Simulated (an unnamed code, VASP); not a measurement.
# BN: VASP beside the unnamed code, part 2 of 2

Aim: how closely do two programs agree when they are given the same cell, functional and k mesh? The cell is taken from a series of runs on this material, whose earlier steps may have relaxed, scaled, displaced or heated it; both programs get it as it stands.

VASP 6.6.1 and the unnamed code.

So far: The structure; VASP: zone-centre phonons, LDA.

### 3. The unnamed code: zone-centre phonons, LDA

Level of this step: the unnamed code beside VASP: Kohn-Sham DFT, plane waves, LDA (unnamed code).

The unnamed code runs on its default PAW (the set named soft_2) files.

The same cell, functional (in two slightly different forms) and mesh now go to the unnamed code, which takes its cutoff from its data sets.

The input, input.yaml:

```yaml
crystal:
  lattice:
    - [0.0, 3.272642616, 2.153397452]
    - [1.245200055, 0.0, 2.153397452]
    - [1.245200055, 3.272642616, 0.0]
  atoms:
    - { symbol: B, position: [0.0001273326, 0.0001273326, 0.9998726674] }
    - { symbol: "N", position: [0.6665726574, 0.6665726574, 0.3334273426] }
kpoints:
  mp_grid: { grid: [12, 12, 12] }
hamiltonian:
  xc: lda
scf:
  occupations: { method: fixed }
output:
  eigenvalues: true
phonons:
  method: dfpt
  dielectric: true
  rigid_motions: translations
```

The run is started by

```
dft run input.yaml --threads 4 --pin off --max-ram 8192MiB --backend cpu --events-out ev --progress --plain --runs-dir out
```

Numbers of over 12 decimals in the logs are rounded to 6 here.

The program printed:

```text
Engine: dft, aarch64-unknown-linux-gnu
Pseudopotentials: kind: paw
Pseudopotential: B, paw, valence charge 3, recommended cutoff 420 eV (normal), B.paw
Pseudopotential: N, paw, valence charge 5, recommended cutoff 420 eV (normal), N.paw
Functional definition: SPW92
  exchange = slater_x
  correlation = pw_c
Crystal: 2 atoms, lattice volume = 17.551 Å³
Basis set: ecut = 420 eV, 333 PW (Γ), exchange–correlation on 60×60×60 points (8 copies of the dense FFT grid, shifted against one another)
Bands: 8, of which v1, the nominal top of the filled ones, is band 4 counted from 1 (3 counted from 0)
Symmetry: 4 space group operations
k-points: 868 of 1728 (irreducible under 1 space group operation, time reversal used)
Non-local potential: B, projectors of the file, l = 0: 2, l = 1: 2, l = 2: 1
Non-local potential: N, projectors of the file, l = 0: 2, l = 1: 2, l = 2: 1
PAW form: soft (Blöchl's): semilocal exchange-correlation on the pseudo side does not see the compensation charge
PAW frozen core: B, regenerated for the run's functional, and the local potential with it (the file was generated under x = pbe(κ = 0.804, μ = 0.219515), c = pbe(β = 0.066725))
PAW frozen core: N, regenerated for the run's functional, and the local potential with it (the file was generated under x = pbe(κ = 0.804, μ = 0.219515), c = pbe(β = 0.066725))
PAW one-centre angular grid: B, 110 points (default); XC on 64 Gauss nodes
PAW one-centre angular grid: N, 110 points (default); XC on 64 Gauss nodes
Initial density: superposition of atomic densities (neutral atoms: chi_scale 0, normalization atom), corrected by the library's trained network
Initial wavefunctions: pseudopotential atomic-orbital guess
Functional: x = slater, c = lda
SCF iter   1: F=—  HF=-526.346566 eV  |F-HF|=—  |Δ(HF+E_count)|=         —  Δρ=8.79e-3  dr2=1.24e-2  ethr=1.77e-3  ⟨swp⟩=3.9  Hψ=38553  notcnv=0  defer=1555
preconditioner: auto → none  [insulator: Δε(μ)=3.280 eV  Ē_g=18.536 eV  n_scr=2 (ndim 8)  ℏωp=25.1 eV  f_vac=0.000  ε∞_Penn≈2.8]
SCF iter   2: F=—  HF=-526.343811 eV  |F-HF|=—  |Δ(HF+E_count)|=   2.76e-3  Δρ=4.18e-3  dr2=1.39e-3  ethr=1.56e-4  ⟨swp⟩=2.3  Hψ=16288  notcnv=0  defer=1735
SCF iter   3: F=—  HF=-526.343418 eV  |F-HF|=—  |Δ(HF+E_count)|=   3.93e-4  Δρ=1.58e-3  dr2=1.84e-4  ethr=1.73e-5  ⟨swp⟩=2.1  Hψ=11279  notcnv=0  defer=1735
SCF iter   4: F=—  HF=-526.343379 eV  |F-HF|=—  |Δ(HF+E_count)|=   3.88e-5  Δρ=2.55e-4  dr2=5.50e-6  ethr=2.31e-6  ⟨swp⟩=1.0  Hψ=6948  notcnv=0  defer=847
SCF iter   5: F=—  HF=-526.343379 eV  |F-HF|=—  |Δ(HF+E_count)|=   2.51e-7  Δρ=2.79e-5  dr2=6.21e-8  ethr=6.88e-8  ⟨swp⟩=2.2  Hψ=10218  notcnv=0  defer=2
SCF iter   6: F=—  HF=-526.343379 eV  |F-HF|=—  |Δ(HF+E_count)|=   1.64e-7  Δρ=8.91e-6  dr2=4.14e-9  ethr=7.76e-10  ⟨swp⟩=2.0  Hψ=10409  notcnv=0
SCF iter   7: F=-526.343379 eV  HF=-526.343379 eV  |F-HF|=2.29e-11  |Δ(HF+E_count)|=   1.76e-9  Δρ=8.66e-7  dr2=4.16e-11  ethr=1.25e-12  ⟨swp⟩=4.8  Hψ=36909  notcnv=0
SCF 1 converged in 7 iterations: F = -526.343379 eV  dr2 = 4.16e-11
  greatest PAW one-centre occupation: 0.793 electrons in one spin orbital (limit 2), on the N atom at site 1 (counted from 0), in its partial waves of l = 0
NSCF: frozen V_eff on 2 k-points
DFPT response loops at Γ: preconditioner auto → none (the input reference at scf.mixing.eps_inf says where Resta's filter doesn't serve); β = 0.50; Broyden in place of MSR1
SCF converged after 7 iterations
Free energy (F): -526.343379 eV
Harris-Foulkes:  -526.343379 eV  (|F-HF|=2.29e-11)
Internal energy: -526.343379 eV  (E = F + TS)
E sigma→0 (E₀):  -526.343379 eV
Fermi energy:    4.879462 eV
--- Per-component energies (eV) ---
  E_band       = -19.088423
  E_kinetic    = 183.776381
  E_local      = -341.968417  (includes V_loc(G=0)·N_el)
  E_nonlocal   = 60.059339
  E_hartree    = 108.666183
  E_xc         = -91.253781
  E_vxc        = -113.799775  (∫ρ·V_xc dr)
  E_paw        = -191.856312  (= ΣΔE_a)
  E_vpaw       = -24.488346  (= ΣTr[D̂ρ^β])
  E_aug_tail   = 0.000092  (compensation charges beyond the density's cutoff)
  E_ewald      = -253.892742
  E_core_change = 0.125878  (= ΣΔE_core)
  E_smearing   = -0.000000  (= −TS)
  E_closure    = 0.000000  (closes the sum)
  Σ components = -526.343379   (vs F -526.343379, Δ=0.00e0)
--- Band table (eV; the first three rows and the last of 868) ---
  k-point 0: bands = ["-12.9943", "0.5816", "3.4313", "3.4348", "9.7508", "16.3710", "16.4876", "17.9445"]
  k-point 1: bands = ["-12.8510", "0.6989", "2.8768", "3.1670", "10.0815", "16.3772", "17.0032", "17.4340"]
  k-point 2: bands = ["-12.4289", "1.0387", "1.4938", "2.5237", "10.9484", "16.0620", "16.2500", "18.6250"]
  k-point 867: bands = ["-9.6600", "-4.1897", "0.5762", "3.7746", "9.2892", "14.8584", "18.2334", "20.9603"]
--- Phonons (Γ-DFPT): 6 representative perturbations + reference, on 868 of 1728 k-points (Σ response iterations 18) ---
  k mesh reduced under 1 symmetry operation, with k and −k counted as one. Each operation leaves every solved perturbation unchanged. A smaller set is not considered because the run solves the response to a homogeneous field
  ASR residual: 7.966e-4 → 0.000e0 eV/Å²; symmetrization residual: 5.019e-7 eV/Å²
  ASR residual per site (eV/Å²): 2.24e-4 7.97e-4
  Γ frequencies (cm⁻¹): 0.00 0.00 0.00 762.63 1386.57 1387.24
  ε∞ (high-frequency dielectric tensor):
        4.886120     0.000000     0.000000
        0.000000     2.739920     0.000000
        0.000000     0.000000     4.917475
  ε⁰ (static dielectric tensor: ions relaxed, cell fixed):
        6.623253     0.000000     0.000000
        0.000000     3.153817     0.000000
        0.000000     0.000000     6.648924
  ε⁰ − ε∞ (ionic part):
        1.737133     0.000000     0.000000
        0.000000     0.413896     0.000000
        0.000000     0.000000     1.731449
  softest optical mode at Γ: 762.63 cm⁻¹; the repairs (sum rule, projections) moved no ω² at Γ by more than (3.94 cm⁻¹)²
  Born effective charges Z* (e; rows j = field, columns β = displacement):
    site 0:
         2.69720    0.00000    0.00000
         0.00000    0.72378    0.00000
         0.00000    0.00000    2.69149
    site 1:
        -2.69720    0.00000    0.00000
         0.00000   -0.72378    0.00000
         0.00000    0.00000   -2.69149
  Z* charge neutrality: 7.249e-6 e pre-enforcement
  k-mesh period / interband length: 29.8 Å / 1.49 Å = 20.07 at k = (0.0000, -0.5000, -0.5000), direct gap 5.156 eV — 14 or more, which is no proof of convergence
  optical modes at Γ without the LO–TO term, one row a degenerate level:
      ω (cm⁻¹)  modes    IR ((D/Å)²/amu)
        762.63      1             1.9808
       1386.57      1            27.3922
       1387.24      1            27.5086
  optical modes at Γ + LO–TO along q̂ = [1.0000, 0.0000, 0.0000]:
      ω (cm⁻¹)  modes    IR ((D/Å)²/amu)
        762.63      1             1.9808
       1386.57      1            27.3922
       1615.12      1            27.5086
  optical modes at Γ + LO–TO along q̂ = [0.0000, 1.0000, 0.0000]:
      ω (cm⁻¹)  modes    IR ((D/Å)²/amu)
        818.20      1             1.9808
       1386.57      1            27.3922
       1387.24      1            27.5086
  optical modes at Γ + LO–TO along q̂ = [0.0000, 0.0000, 1.0000]:
      ω (cm⁻¹)  modes    IR ((D/Å)²/amu)
        762.63      1             1.9808
       1387.24      1            27.5086
       1612.30      1            27.3922
```

The job ended after 27 s (4 threads of Arm Neoverse V2, shared host).

In the SCF lines HF is the Harris–Foulkes energy and dr2 the Hartree energy of the density residual, in eV; the loop may stop once dr2 is under the threshold and the program's other checks hold. Hψ counts applications of the Hamiltonian.

### 4. Comparison

Known differences besides the potentials themselves: the two LDA forms differ slightly; fixed occupations in the unnamed code, narrow Gaussian smearing in VASP; the cutoff is 420 eV in the unnamed code and 600 eV in VASP; VASP's log shows a relativistic correction to its local exchange, the unnamed code's none. Total energies have different zeros and are not compared.

Compared:

| quantity | unnamed code | VASP | difference |
| --- | --- | --- | --- |
| ε∞ xx | 4.89 | 4.90 | -0.31 % |
| ε∞ yy | 2.74 | 2.74 | -0.17 % |
| ε∞ zz | 4.92 | 4.93 | -0.32 % |
| Born charge of B1 (mean of the diagonal) (e) | 2.04 | 2.04 | 0.00 |
| Born charge of N2 (mean of the diagonal) (e) | -2.04 | -2.04 | 0.00 |
| optical mode 1 (cm⁻¹) | 762.6 | 762.3 | +0.04 % |
| optical mode 2 (cm⁻¹) | 1386.6 | 1384.8 | +0.13 % |
| optical mode 3 (cm⁻¹) | 1387.2 | 1385.4 | +0.13 % |

Modes are paired by rising frequency, not by their patterns, so a pair may set unlike modes beside each other; they are those without the splitting of longitudinal modes.

### 5. Summary of results

```
r.m.s. difference of the optical zone-centre modes, each program's sorted by frequency (zone-centre phonons, LDA) : 1.5 cm⁻¹
```

**Reading.** The r.m.s. difference of the optical zone-centre modes, each program's sorted by frequency is 1.5 cm⁻¹ (zone-centre phonons, LDA). Such differences can come from data sets, numerical settings and the points named under the comparisons, not from the functional's error against experiment.

[Lines on the potential files, build, host, timing and source positions are cut from VASP's logs without a mark.]

[Logs are printed without paths, hosts, clocks, repeated set-up lines and the standing remarks that a program may print on its own settings, such as how far it seeks lower states.]

[Hosts, paths, dates, database ids (printed as entryN), source tags and the programs' standing remarks are cut or masked in the printed files.]

[VASP runs that did not converge can be left out without a line of their own.]
